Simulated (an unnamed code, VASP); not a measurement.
# Cu2O (Cuprite): VASP beside the unnamed code, part 2 of 2

One calculation is typed for both programs; each brings its own data sets and cutoff. How far apart do they land?

VASP 6.6.1 and the unnamed code.

So far. Step 4 (Differences): Among the levels compared at these points, filled levels agree within 17 meV and empty ones within 36 meV. The unnamed code's pressure holds a Pulay correction of 0.42 GPa; VASP's holds none.

### 6. The unnamed code: band structure, PBE

Level of this step: the unnamed code beside VASP: Kohn-Sham DFT, plane waves, PBE (unnamed code).

The same path points are solved in both programs, so levels can be compared one by one.

The input, input.yaml:

```yaml
crystal:
  lattice:
    - [4.2685, 0.0, 0.0]
    - [0.0, 4.2685, 0.0]
    - [0.0, 0.0, 4.2685]
  atoms:
    - { symbol: Cu, position: [0.25, 0.25, 0.25] }
    - { symbol: Cu, position: [0.25, 0.75, 0.75] }
    - { symbol: Cu, position: [0.75, 0.75, 0.25] }
    - { symbol: Cu, position: [0.75, 0.25, 0.75] }
    - { symbol: O, position: [0.0, 0.0, 0.0] }
    - { symbol: O, position: [0.5, 0.5, 0.5] }
hamiltonian:
  xc: pbe
  pseudopotentials: { kind: paw }
kpoints:
  mp_grid: { grid: [3, 3, 3] }
  band_path:
    path:
      - [0.0, 0.0, 0.0]
      - [0.0, 0.1, 0.0]
      - [0.0, 0.2, 0.0]
      - [0.0, 0.3, 0.0]
      - [0.0, 0.43333, 0.0]
      - [0.0, 0.5, 0.0]
      - [0.1, 0.5, 0.0]
      - [0.2, 0.5, 0.0]
      - [0.33333, 0.5, 0.0]
      - [0.43333, 0.5, 0.0]
      - [0.5, 0.5, 0.0]
      - [0.36667, 0.36667, 0.0]
      - [0.26667, 0.26667, 0.0]
      - [0.16667, 0.16667, 0.0]
      - [0.06667, 0.06667, 0.0]
      - [0.03333, 0.03333, 0.03333]
      - [0.13333, 0.13333, 0.13333]
      - [0.23333, 0.23333, 0.23333]
      - [0.33333, 0.33333, 0.33333]
      - [0.46667, 0.46667, 0.46667]
      - [0.46667, 0.5, 0.46667]
      - [0.36667, 0.5, 0.36667]
      - [0.23333, 0.5, 0.23333]
      - [0.13333, 0.5, 0.13333]
      - [0.03333, 0.5, 0.03333]
      - [0.5, 0.5, 0.03333]
      - [0.5, 0.5, 0.16667]
      - [0.5, 0.5, 0.26667]
      - [0.5, 0.5, 0.36667]
      - [0.5, 0.5, 0.5]
    npoints: 1
scf:
  occupations: { method: gaussian, width: 0.02 }
  n_extra_bands: 9
output:
  forces: true
  stress: true
  eigenvalues: true
```

Launch:

```bash
dft run input.yaml --threads 4 --pin off --max-ram 9216MiB --backend cpu --events-out ev --progress --plain --runs-dir out
```

Numbers of over 12 decimals in the logs are rounded to 6 here.

What it wrote:

```text
[...]
Crystal: 6 atoms, lattice volume = 77.772 Å³
Basis set: ecut = 420 eV, 1503 PW (Γ), exchange–correlation on 60×60×60 points (8 copies of the dense FFT grid, shifted against one another)
Bands: 53, of which v1, the nominal top of the filled ones, is band 44 counted from 1 (43 counted from 0)
Symmetry: 48 space group operations
[...]
k-points: 4 of 27
[...]
--- Band table (eV) ---
  k-point 0: bands = [... 40 lower, 9.3598, 10.9068, 10.9068, 10.9068, 11.4278, 12.1279, 12.1279, 18.7778, ... 5 higher]
  k-point 1: bands = [... 40 lower, 9.5137, 9.5137, 10.6579, 10.6579, 12.3191, 13.6330, 13.6372, 16.8839, ... 5 higher]
  k-point 2: bands = [... 40 lower, 9.5569, 9.6022, 10.2613, 10.4624, 12.7439, 13.2950, 14.4598, 15.2592, ... 5 higher]
  k-point 3: bands = [... 40 lower, 9.6978, 10.1418, 10.1418, 10.1662, 13.2365, 13.9311, 13.9311, 14.9716, ... 5 higher]
[key lines of the parts left out:]
SCF converged after 7 iterations
Free energy (F): -27632.943619 eV
Fermi energy:    11.167752 eV
P = ⅓ Tr σ = 2.7782 GPa (27.782 kbar)
```

It took 1.3 s on 4 threads of Arm Neoverse V2, shared host; peak memory 0.38 GiB; 4.4 s of CPU time.

### 7. VASP: band structure, PBE

The same cell, functional, mesh and smearing now go to VASP, with its own data sets and cutoff.

The input, INCAR:

```
SYSTEM = Cu2O
PREC = Accurate
ENCUT = 520
EDIFF = 1E-06
NELM = 100
ISMEAR = 0
SIGMA = 0.02
LREAL = .FALSE.
ALGO = Normal
GGA = PE
NBANDS = 44
LASPH = .TRUE.
LORBIT = 11
LWAVE = .FALSE.
LCHARG = .FALSE.
KPAR = 2
NCORE = 4
```

The input, POSCAR:

```
Cu2O
1.0
    4.2685000000      0.0000000000      0.0000000000
    0.0000000000      4.2685000000      0.0000000000
    0.0000000000      0.0000000000      4.2685000000
Cu O
4 2
Direct
    0.2500000000      0.2500000000      0.2500000000
    0.2500000000      0.7500000000      0.7500000000
    0.7500000000      0.7500000000      0.2500000000
    0.7500000000      0.2500000000      0.7500000000
    0.0000000000      0.0000000000      0.0000000000
    0.5000000000      0.5000000000      0.5000000000
```

The input, KPOINTS:

```
Automatic mesh
0
Gamma
3 3 3
0 0 0
```

The input, KPOINTS_OPT:

```
Line mode
16
Line-mode
Reciprocal
  0.00000000   0.00000000   0.00000000 GAMMA
  0.00000000   0.50000000   0.00000000 X

  0.00000000   0.50000000   0.00000000 X
  0.50000000   0.50000000   0.00000000 M

  0.50000000   0.50000000   0.00000000 M
  0.00000000   0.00000000   0.00000000 GAMMA

  0.00000000   0.00000000   0.00000000 GAMMA
  0.50000000   0.50000000   0.50000000 R

  0.50000000   0.50000000   0.50000000 R
  0.00000000   0.50000000   0.00000000 X

  0.50000000   0.50000000   0.00000000 M
  0.50000000   0.50000000   0.50000000 R
```

The projector-augmented-wave data sets are Cu and O (PBE family, release 64).

Launch:

```bash
mpirun -np 8 vasp_std
```

What it wrote:

```text
[banner, memory and clock lines left out]
running    8 mpi-ranks, on    1 nodes
[...]
LDA part: xc-table for (Slater+PW92), standard interpolation
 POSCAR, INCAR and KPOINTS ok, starting setup
[...]
entering main loop
       N       E                     dE             d eps       ncg     rms          rms(c)
DAV:   1     0.535471930855E+03    0.53547E+03   -0.23945E+04   368   0.200E+03
DAV:   2     0.593237474329E+02   -0.47615E+03   -0.43900E+03   352   0.398E+02
DAV:   3    -0.280951512583E+02   -0.87419E+02   -0.81981E+02   388   0.185E+02
DAV:   4    -0.332836890143E+02   -0.51885E+01   -0.51216E+01   472   0.551E+01
[...]
DAV:  12    -0.272316112436E+02    0.43702E-04   -0.26864E-04   456   0.162E-01    0.120E-02
DAV:  13    -0.272316113546E+02   -0.11107E-06   -0.28449E-05   444   0.680E-02    0.328E-03
DAV:  14    -0.272316115102E+02   -0.15560E-06   -0.37407E-06   332   0.247E-02
   1 F= -.27231612E+02 E0= -.27231612E+02  d E =-.150771E-42
 Start KPOINTS_OPT (optional k-point list driver)
k-point batch [1-4\96]
       N       E                     dE             ncg
DAV:   1     0.241749349478E+04    0.19506E+04      352
DAV:   2     0.519164282423E+03   -0.18983E+04      352
DAV:   3     0.164201821957E+03   -0.35496E+03      368
DAV:   4     0.140546658656E+03   -0.23655E+02      500
DAV:   5     0.140290476270E+03   -0.25618E+00      444
DAV:   6     0.140286449906E+03   -0.40264E-02      492
DAV:   7     0.140286359219E+03   -0.90687E-04      448
DAV:   8     0.140286355537E+03   -0.36814E-05      444
DAV:   9     0.140286355366E+03   -0.17076E-06      288
[...]
k-point batch [93-96\96]
       N       E                     dE             ncg
DAV:   1     0.242259549473E+04   -0.57280E+04      352
DAV:   2     0.494703310275E+03   -0.19279E+04      352
DAV:   3     0.146977391119E+03   -0.34773E+03      360
DAV:   4     0.129129268844E+03   -0.17848E+02      464
DAV:   5     0.128841157266E+03   -0.28811E+00      432
DAV:   6     0.128833517859E+03   -0.76394E-02      464
DAV:   7     0.128833220100E+03   -0.29776E-03      432
DAV:   8     0.128833204623E+03   -0.15478E-04      376
DAV:   9     0.128833203699E+03   -0.92339E-06      328
```

OUTCAR, selected parts (step 7):

```text
  Total        1.7762949      1.7762949      1.7762949      0.0000000      0.0000000     -0.0000000
  in kB       36.5931491     36.5931491     36.5931491      0.0000000      0.0000000     -0.0000000
  external PRESSURE =      36.5931491 kB  Pullay stress =       0.0000000 kB

 POSITION                                       TOTAL-FORCE (eV/Angst)
 -----------------------------------------------------------------------------------
      1.06713      1.06713      1.06713         0.000000     -0.000000     -0.000000
      1.06713      3.20138      3.20138         0.000000      0.000000      0.000000
      3.20138      3.20138      1.06713        -0.000000     -0.000000     -0.000000
      3.20138      1.06713      3.20138        -0.000000      0.000000     -0.000000
      0.00000      0.00000      0.00000        -0.000000      0.000000     -0.000000
      2.13425      2.13425      2.13425        -0.000000      0.000000     -0.000000
 -----------------------------------------------------------------------------------
    total drift:                               -0.000000      0.000000      0.000000

  FREE ENERGIE OF THE ION-ELECTRON SYSTEM (eV)
  ---------------------------------------------------
  free  energy   TOTEN  =       -27.2316115102 eV

  energy  without entropy=      -27.2316115102  energy(sigma->0) =      -27.23161151

[... 2 parts as in an earlier step ...]

[... 1 further part left out ...]
[key lines of the parts left out:]
E-fermi :   4.9112
```

At this level the cell is under a pressure of 3.7 GPa, so at these settings it is away from equilibrium.

### 8. Comparison

The two programs side by side:

```csv
quantity,unnamed code,VASP,difference
pressure (GPa),2.78,3.66,-0.88
pressure without the unnamed code's Pulay correction (GPa),2.37,3.66,-1.29
gap over the path points (eV),0.521,0.526,-0.005
```

Levels at points of the path, from each program's valence-band top (eV; 4 filled, then empty):

```csv
k (reciprocal lattice),unnamed code,VASP
0.000 0.000 0.000,-1.55 0.00 0.00 0.00 0.52 1.22 1.22,-1.57 0.00 0.00 0.00 0.53 1.26 1.26
0.000 0.100 0.000,-1.56 -0.42 -0.03 -0.03 0.61 1.39 1.67,-1.58 -0.41 -0.02 -0.02 0.61 1.42 1.70
0.000 0.200 0.000,-1.57 -1.07 -0.10 -0.10 0.86 1.83 2.33,-1.59 -1.06 -0.10 -0.10 0.87 1.86 2.36
0.000 0.300 0.000,-1.46 -1.46 -0.21 -0.21 1.26 2.48 2.71,-1.46 -1.46 -0.21 -0.21 1.27 2.51 2.73
0.000 0.433 0.000,-1.23 -1.23 -0.36 -0.36 1.91 2.52 3.57,-1.23 -1.23 -0.36 -0.36 1.93 2.54 3.60
0.000 0.500 0.000,-1.19 -1.19 -0.39 -0.39 2.24 2.24 4.20,-1.19 -1.19 -0.39 -0.39 2.25 2.25 4.23
0.100 0.500 0.000,-1.20 -1.20 -0.42 -0.42 2.26 2.26 4.12,-1.20 -1.20 -0.42 -0.42 2.28 2.28 4.15
0.200 0.500 0.000,-1.23 -1.23 -0.49 -0.49 2.26 2.26 3.95,-1.23 -1.23 -0.49 -0.49 2.28 2.28 3.98
0.333 0.500 0.000,-1.24 -1.24 -0.59 -0.59 2.08 2.08 3.83,-1.23 -1.23 -0.59 -0.59 2.10 2.10 3.85
0.433 0.500 0.000,-1.21 -1.21 -0.64 -0.64 1.93 1.93 3.82,-1.21 -1.21 -0.64 -0.64 1.95 1.95 3.85
```

Among the levels compared at these points, filled levels agree within 19 meV and empty ones within 40 meV. The unnamed code's pressure holds a Pulay correction of 0.41 GPa; VASP's holds none.

### 9. Results

```json
{
 "difference in gap over the path points (band structure, PBEsol)": "-0.0056 eV",
 "difference in pressure (band structure, PBEsol)": "-0.84 GPa",
 "difference in gap over the path points (band structure, PBE)": "-0.0048 eV",
 "difference in pressure (band structure, PBE)": "-0.88 GPa"
}
```

The difference in pressure is -0.88 GPa (band structure, PBE), within the 1 GPa picked in this series as the mark of a large difference. Band structure, PBEsol, the unnamed code's all-electron LAPW method: the difference in gap over the path points goes from -0.0056 to -0.0011 eV. Such differences can come from data sets, numerical settings and the points named under the comparisons, not from the functional's error against experiment.

[Lines on the potential files, build, host, timing and source positions are cut from VASP's logs without a mark.]

[Logs are printed without paths, hosts, clocks, repeated set-up lines and the standing remarks that a program may print on its own settings, such as how far it seeks lower states.]

[Hosts, paths, dates, database ids (printed as entryN), source tags and the programs' standing remarks are cut or masked in the printed files.]
